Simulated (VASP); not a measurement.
# InBi (P4/nmm) in VASP: notebook

Runs on InBi. Level: PBEsol. Tasks: single point.

Everything below comes from runs of VASP 6.6.1. Logs are shortened: lines on timing, memory, paths and dates and some standing lists are left out, and cuts for length are marked.

## Step 1: The cell of the first run

The structure is tetragonal, space group P4/nmm (No. 129). Conventional cell: a = 4.827 Å, b = 4.827 Å, c = 4.717 Å, α = 90.00°, β = 90.00°, γ = 90.00°. In (site symmetry -4m2) has 8 Bi at 3.10 to 3.68 Å and 4 In at 3.41 Å within 4.1 Å. Within 4.1 Å of Bi (site symmetry 4mm) lie 8 In at 3.10 to 3.68 Å and 4 Bi at 3.51 Å.

## Step 2: Single point, PBEsol (27.47 Å³/atom)

The input, INCAR:

```
PREC     = Accurate       # precision mode
ENCUT    = 520            # plane-wave cutoff, eV
EDIFF    = 1E-7           # SCF threshold, eV
ISMEAR   = 0              # smearing method
SIGMA    = 0.1            # smearing width, eV
LREAL    = F              # projectors in reciprocal space
LASPH    = T              # aspherical terms in the spheres
NELM     = 80             # most SCF steps
ALGO     = Fast           # electronic algorithm
ISIF     = 2              # what is computed and relaxed
LWAVE    = F              # write WAVECAR
LCHARG   = T              # write CHGCAR
GGA      = PS             # functional
LELF     = T              # ELF
LVHAR    = T            
NBANDS   = 36             # bands
```

The input, KPOINTS:

```
Automatic mesh
0
Gamma
  8 8 10
```

The input, POSCAR:

```
InBi
1.0
    4.8265974076      0.0000000000      0.0000000000
    0.0000000000      4.8265974076      0.0000000000
    0.0000000000      0.0000000000      4.7165207836
In Bi
2 2
Direct
    0.0000000000      0.0000000000      0.0000000000
    0.5000000000      0.5000000000      0.0000000000
    0.0000000000      0.5000000000      0.4121844231
    0.5000000000      0.0000000000      0.5878155769
```

Potentials or basis: VASP PAW PBE potentials, release 64 (In_d, Bi_d).

Run with:

```console
$ cat potpaw_PBE.64/In_d/POTCAR potpaw_PBE.64/Bi_d/POTCAR > POTCAR
$ mpirun -np 1 vasp_std > vasp.out
```

OUTCAR:

```text
PREC = Accurate
   ENCUT = 520
   EDIFF = 1E-7
   ISMEAR = 0
   LREAL = F
   LASPH = T
   NELM = 80
   ISIF = 2
   GGA = PS

 ion  position               nearest neighbor table
   1  0.000  0.000  0.000-   3 3.10   4 3.10   3 3.10   4 3.10   2 3.41   2 3.41   2 3.41   2 3.41
                             4 3.68   4 3.68   3 3.68   3 3.68
   2  0.500  0.500  0.000-   3 3.10   4 3.10   4 3.10   3 3.10   1 3.41   1 3.41   1 3.41   1 3.41
                             4 3.68   4 3.68   3 3.68   3 3.68
   3  0.000  0.500  0.412-   1 3.10   2 3.10   1 3.10   2 3.10   4 3.51   4 3.51   4 3.51   4 3.51
                             2 3.68   1 3.68   2 3.68   1 3.68
   4  0.500  0.000  0.588-   1 3.10   2 3.10   2 3.10   1 3.10   3 3.51   3 3.51   3 3.51   3 3.51
                             1 3.68   2 3.68   1 3.68   2 3.68

  LATTYP: Found a simple tetragonal cell.
 ALAT       =     4.8265974076
 C/A-ratio  =     0.9771937424

  Lattice vectors:

 A1 = (   4.8265974076,   0.0000000000,   0.0000000000)
 A2 = (   0.0000000000,   4.8265974076,   0.0000000000)
 A3 = (   0.0000000000,   0.0000000000,   4.7165207836)

Analysis of symmetry for initial positions (statically):
=====================================================================
 Subroutine PRICEL returns:
 Original cell was already a primitive cell.

 Routine SETGRP: Setting up the symmetry group for a
 simple tetragonal supercell.

 Subroutine GETGRP returns: Found 16 space group operations
 (whereof  8 operations were pure point group operations)
 out of a pool of 16 trial point group operations.

The static configuration has the point symmetry D_2d.
 The point group associated with its full space group is D_4h.

Analysis of symmetry for dynamics (positions and initial velocities):
=====================================================================
 Subroutine PRICEL returns:
 Original cell was already a primitive cell.

 Routine SETGRP: Setting up the symmetry group for a
 simple tetragonal supercell.

 Subroutine GETGRP returns: Found 16 space group operations
 (whereof  8 operations were pure point group operations)
 out of a pool of 16 trial point group operations.

The dynamic configuration has the point symmetry D_2d.
 The point group associated with its full space group is D_4h.

 Subroutine INISYM returns: Found 16 space group operations
 (whereof  8 operations are pure point group operations),
 and found     1 'primitive' translations

----------------------------------------------------------------------------------------

                                     Primitive cell

  volume of cell :     109.8763

  direct lattice vectors                    reciprocal lattice vectors
     4.826597408  0.000000000  0.000000000     0.207185293  0.000000000  0.000000000
     0.000000000  4.826597408  0.000000000     0.000000000  0.207185293  0.000000000
     0.000000000  0.000000000  4.716520784     0.000000000  0.000000000  0.212020692

  length of vectors
     4.826597408  4.826597408  4.716520784     0.207185293  0.207185293  0.212020692

  position of ions in fractional coordinates (direct lattice)
     0.000000000  0.000000000  0.000000000
     0.500000000  0.500000000  0.000000000
     0.000000000  0.500000000  0.412184423
     0.500000000  0.000000000  0.587815577

  ion indices of the primitive-cell ions
   primitive index   ion index
                 1           1
                 2           2
                 3           3
                 4           4

----------------------------------------------------------------------------------------

 KPOINTS: Automatic mesh

Automatic generation of k-mesh.
 Grid dimensions read from file:
 generate k-points for:    8    8   10

 Generating k-lattice:

  Cartesian coordinates                     Fractional coordinates (reciprocal lattice)
     0.025898162  0.000000000  0.000000000     0.125000000  0.000000000  0.000000000
     0.000000000  0.025898162  0.000000000     0.000000000  0.125000000  0.000000000
     0.000000000  0.000000000  0.021202069     0.000000000  0.000000000  0.100000000

  Length of vectors
     0.025898162  0.025898162  0.021202069

  Shift w.r.t. Gamma in fractional coordinates (k-lattice)
     0.000000000  0.000000000  0.000000000

 Subroutine IBZKPT returns following result:
 ===========================================

 Found     90 irreducible k-points:

 Following reciprocal coordinates:
            Coordinates               Weight
  0.000000  0.000000  0.000000      1.000000
  0.125000  0.000000  0.000000      4.000000
  0.250000  0.000000  0.000000      4.000000
  0.375000  0.000000  0.000000      4.000000
  0.500000  0.000000  0.000000      2.000000
  0.125000  0.125000  0.000000      4.000000
[... 16 lines left out ...]
  0.375000  0.125000  0.100000     16.000000
  0.500000  0.125000  0.100000      8.000000
 [... further k-points ...]
   k-points           NKPTS =     90   k-points in BZ     NKDIM =     90   number of bands    NBANDS=     36
   number of dos      NEDOS =    301   number of ions     NIONS =      4
   total plane-waves  NPLWV =  46656
   dimension x,y,z NGX =    36 NGY =   36 NGZ =   36
   dimension x,y,z NGXF=    72 NGYF=   72 NGZF=   72
   ions per type =               2   2
   NGX,Y,Z   is equivalent  to a cutoff of  12.40, 12.40, 12.69 a.u.
   NGXF,Y,Z  is equivalent  to a cutoff of  24.80, 24.80, 25.38 a.u.
 SYSTEM =  unknown system
   PREC   = accura    normal or accurate (medium, high low for compatibility)
   ISTART =      0    job   : 0-new  1-cont  2-samecut
   ICHARG =      2    charge: 1-file 2-atom 10-const
   ISPIN  =      1    spin polarized calculation?
   LNONCOLLINEAR =      F non collinear calculations
   LSORBIT =      F    spin-orbit coupling
   LASPH  =      T    aspherical Exc in radial PAW
   ENCUT  =  520.0 eV  38.22 Ry    6.18 a.u.   8.97  8.97  8.77*2*pi/ulx,y,z
   NELM   =     80;   NELMIN=  2; NELMDL= -5     # of ELM steps
   EDIFF  = 0.1E-06   stopping-criterion for ELM
   LREAL  =      F    real-space projection
   EDIFFG = 0.1E-05   stopping-criterion for IOM
   NSW    =      0    number of steps for IOM
   IBRION =     -1    ionic relax: 0-MD 1-quasi-New 2-CG
   NFREE  =      0    steps in history (QN), initial steepest desc. (CG)
   ISIF   =      2    stress and relaxation
   ISYM   =      2    0-nonsym 1-usesym 2-fastsym
   POTIM  = 0.5000    time-step for ionic-motion
   TEBEG  =    0.0;   TEEND  =   0.0 temperature during run
   PSTRESS=    0.0 pullay stress
   NELECT =      56.0000    total number of electrons
   NUPDOWN=      -1.0000    fix difference up-down
   EMIN   =  10.00;   EMAX   =-10.00  energy-range for DOS
   EFERMI =   0.00;   METHOD = LEGACY
   ISMEAR =     0;   SIGMA  =   0.10  broadening in eV -4-tet -1-fermi 0-gaus
   EFERMI_NEDOS =   21; number of points for ismear=-14 and -15
   IALGO  =     68    algorithm
   IMIX   =      4    mixing-type and parameters
     AMIX     =   0.40;   BMIX     =  1.00
     AMIX_MAG =   1.60;   BMIX_MAG =  1.00
  volume/ion in A,a.u.               =      27.47       185.37
  Fermi-wavevector in a.u.,A,eV,Ry     =   1.307684  2.471165 23.266479  1.710038
  Thomas-Fermi vector in A             =   2.438402
   LORBIT       =      0    0 simple, 1 ext, 2 COOP (PROOUT), +10 PAW based schemes
   GGA     = PS    functional components
   LHFCALC =     F    Hartree Fock is set to
   AEXX    =    0.0000 exact exchange contribution
   IVDW    =     0    specifies the selected vdW correction
   LEPSILON=     F    determine dielectric tensor
   LRPA    =     F    only Hartree local field effects (RPA)
 non-spin polarized calculation
 RMM-DIIS sequential band-by-band and
 Gauss-broadening in eV      SIGMA  =   0.10
  energy-cutoff  :      520.00
  volume of cell :      109.88
 maximum number of plane-waves:      2988
 NGX is ok and might be reduce to    36
   NGX = 17   NGY = 17   NGZ = 17

 number of electron      56.0000023 magnetization

 Free energy of the ion-electron system (eV)
  ---------------------------------------------------
  ext. energy  EPLUGINS =         0.00000000
  ---------------------------------------------------
  free energy    TOTEN  =       -14.56668758 eV

  energy without entropy =      -14.56116390  energy(sigma->0) =      -14.56392574

 E-fermi :   7.9918     XC(G=0): -10.5798

 val. band max:        7.9835734714   @ k =   0.1250   0.0000   0.3000
 cond. band min:       7.9985060996   @ k =   0.2500   0.0000   0.1000
 fundamental gap:      0.0149326283
 Fermi energy:         7.9918172473

 k-point     1 :       0.0000    0.0000    0.0000
  band No.  band energies     occupation
      1     -14.7910      2.00000
      2     -14.7528      2.00000
      3     -14.7058      2.00000
      4     -14.7033      2.00000
      5     -14.7033      2.00000
      6     -14.6896      2.00000
[... 28 lines left out ...]
     35      13.8653      0.00000
     36      14.3174      0.00000

 k-point     2 :       0.1250    0.0000    0.0000
  band No.  band energies     occupation
      1     -14.7866      2.00000
      2     -14.7491      2.00000
      3     -14.7148      2.00000
      4     -14.7002      2.00000
      5     -14.6940      2.00000
      6     -14.6926      2.00000
[... 28 lines left out ...]
     35      13.8964      0.00000
     36      13.9945      0.00000

 k-point     3 :       0.2500    0.0000    0.0000
  band No.  band energies     occupation
      1     -14.7741      2.00000
      2     -14.7388      2.00000
      3     -14.7212      2.00000
      4     -14.7026      2.00000
      5     -14.7017      2.00000
      6     -14.6913      2.00000
[... 28 lines left out ...]
     35      13.8404      0.00000
     36      14.6789      0.00000

 k-point     4 :       0.3750    0.0000    0.0000
  band No.  band energies     occupation
      1     -14.7558      2.00000
      2     -14.7258      2.00000
      3     -14.7234      2.00000
      4     -14.7164      2.00000
      5     -14.7090      2.00000
      6     -14.6877      2.00000
[... 28 lines left out ...]
     35      13.4215      0.00000
     36      13.6231      0.00000

 k-point     5 :       0.5000    0.0000    0.0000
  band No.  band energies     occupation
      1     -14.7353      2.00000
      2     -14.7353      2.00000
      3     -14.7223      2.00000
      4     -14.7223      2.00000
      5     -14.7019      2.00000
      6     -14.7019      2.00000
[... 655 lines left out ...]
 k-point    22 :       0.2500    0.1250    0.1000
  band No.  band energies     occupation
      1     -14.7701      2.00000
      2     -14.7357      2.00000
      3     -14.7189      2.00000
      4     -14.7135      2.00000
      5     -14.6990      2.00000
      6     -14.6924      2.00000
[... 28 lines left out ...]
     35      13.5443      0.00000
     36      14.5720      0.00000

 k-point    23 :       0.3750    0.1250    0.1000
  band No.  band energies     occupation
      1     -14.7534      2.00000
      2     -14.7268      2.00000
      3     -14.7205      2.00000
      4     -14.7200      2.00000
      5     -14.7009      2.00000
      6     -14.6902      2.00000
[... 28 lines left out ...]
     35      13.3953      0.00000
     36      14.5419      0.00000

 k-point    24 :       0.5000    0.1250    0.1000
  band No.  band energies     occupation
      1     -14.7375      2.00000
      2     -14.7375      2.00000
      3     -14.7167      2.00000
      4     -14.7167      2.00000
      5     -14.7010      2.00000
      6     -14.7010      2.00000
[... 28 lines left out ...]
     35      13.3184      0.00000
     36      13.3184      0.00000

 [... further k-points ...]
[... 5 lines left out ...]
  --------------------------------------------------------------------------------------
  -------------------------------------------------------------------------------------
  Total        2.0339511      2.0339511      2.0291941      0.0000000      0.0000000     -0.0000000
  in kB       29.6583634     29.6583634     29.5889989      0.0000000      0.0000000     -0.0000000
  external PRESSURE =      29.6352419 kB  Pullay stress =       0.0000000 kB

 VOLUME and BASIS-vectors are now :
 -----------------------------------------------------------------------------
  energy-cutoff  :      520.00
  volume of cell :      109.88
      direct lattice vectors                 reciprocal lattice vectors
     4.826597408  0.000000000  0.000000000     0.207185293  0.000000000  0.000000000
     0.000000000  4.826597408  0.000000000     0.000000000  0.207185293  0.000000000
     0.000000000  0.000000000  4.716520784     0.000000000  0.000000000  0.212020692

 POSITION                                       TOTAL-FORCE (eV/Angst)
 -----------------------------------------------------------------------------------
      0.00000      0.00000      0.00000         0.000000      0.000000      0.000000
      2.41330      2.41330      0.00000         0.000000     -0.000000      0.000000
      0.00000      2.41330      1.94408        -0.000000      0.000000     -0.000348
      2.41330      0.00000      2.77244         0.000000      0.000000      0.000348
 -----------------------------------------------------------------------------------
    total drift:                                0.000000      0.000000      0.000000

  FREE ENERGIE OF THE ION-ELECTRON SYSTEM (eV)
  ---------------------------------------------------
  free  energy   TOTEN  =       -14.5666875782 eV

  energy  without entropy=      -14.5611638958  energy(sigma->0) =      -14.56392574
```

Wall time 3.2 min (1 thread of Intel Xeon 6975P-C (Granite Rapids), shared host); peak memory 0.41 GiB.

What came out:

```
Free energy            : -14.5667 eV
Pressure               : 3.0 GPa
Band gap on the k mesh : zero (bands 28 and 29 overlap by 1.88 eV)
```

Caveat: the PAW data sets were made with another functional, which shifts forces and pressure a little; spin-orbit coupling is left out, which moves the levels of the heavy elements.

## Step 3: Single point, PBEsol (28.35 Å³/atom)

This run uses another cell than the first one, of 28.35 Å³/atom.

The input, INCAR:

```
PREC = Accurate
ENCUT = 520
EDIFF = 1E-6
ISMEAR = 0
SIGMA = 0.1
LREAL = False
LASPH = True
NELM = 80
ALGO = Fast
ISIF = 2
LWAVE = False
LCHARG = False
GGA = PS
NBANDS = 36
```

KPOINTS is that of step 2.

The input, POSCAR:

```
InBi
1.0
    4.8459518779      0.0000000000      0.0000000000
    0.0000000000      4.8459518779      0.0000000000
    0.0000000000      0.0000000000      4.8282482253
In Bi
2 2
Direct
    0.0000000000      0.0000000000      0.0000000000
    0.5000000000      0.5000000000      0.0000000000
    0.0000000000      0.5000000000      0.4046000528
    0.5000000000      0.0000000000      0.5953999472
```

Potentials or basis: VASP PAW PBE potentials, release 64 (In_d, Bi_d).

Run with:

```console
$ cat potpaw_PBE.64/In_d/POTCAR potpaw_PBE.64/Bi_d/POTCAR > POTCAR
$ mpirun -np 1 vasp_std > vasp.out
```

Wall time 2.5 min (1 thread of Intel Xeon 6975P-C (Granite Rapids), shared host); peak memory 0.42 GiB.

It converged, with:

* Free energy: -14.6145 eV
* Pressure: 1.4 GPa
* Band gap on the k mesh: zero (bands 28 and 29 overlap by 1.77 eV)

Stress tensor (GPa, compression positive):
```
1.43 0.00 0.00
0.00 1.43 0.00
0.00 0.00 1.33
```

Levels at points of the mesh, in eV from the Fermi level:
| k point | band 24 | band 25 | band 26 | band 27 | band 28 | band 29 | band 30 | band 31 | band 32 | band 33 |
| --- | --- | --- | --- | --- | --- | --- | --- | --- | --- | --- |
| (0.00, 0.00, 0.00) | -3.58 | -3.58 | -2.66 | -2.56 | 0.77 | 1.27 | 1.27 | 2.96 | 2.96 | 3.45 |
| (0.50, 0.00, 0.00) | -4.73 | -2.10 | -2.10 | -1.78 | -1.78 | 1.03 | 1.03 | 3.00 | 3.00 | 4.58 |
| (0.50, 0.50, 0.00) | -6.52 | -1.24 | -1.24 | 0.21 | 0.21 | 0.36 | 0.36 | 0.47 | 0.47 | 5.23 |
| (0.00, 0.00, 0.50) | -2.15 | -2.15 | -2.15 | -1.19 | -1.19 | -1.00 | 0.87 | 2.78 | 3.58 | 3.58 |
| (0.50, 0.00, 0.50) | -6.29 | -1.35 | -1.35 | -0.90 | -0.90 | 0.04 | 0.04 | 1.76 | 1.76 | 5.42 |
| (0.50, 0.50, 0.50) | -4.96 | -4.55 | -4.55 | -4.00 | -4.00 | 4.48 | 4.48 | 5.81 | 5.81 | 6.96 |

Caveat: the PAW data sets were made with another functional, which shifts forces and pressure a little; spin-orbit coupling is left out, which moves the levels of the heavy elements.

The gap in the log of VASP goes by the Fermi energy; the results here count the filled bands.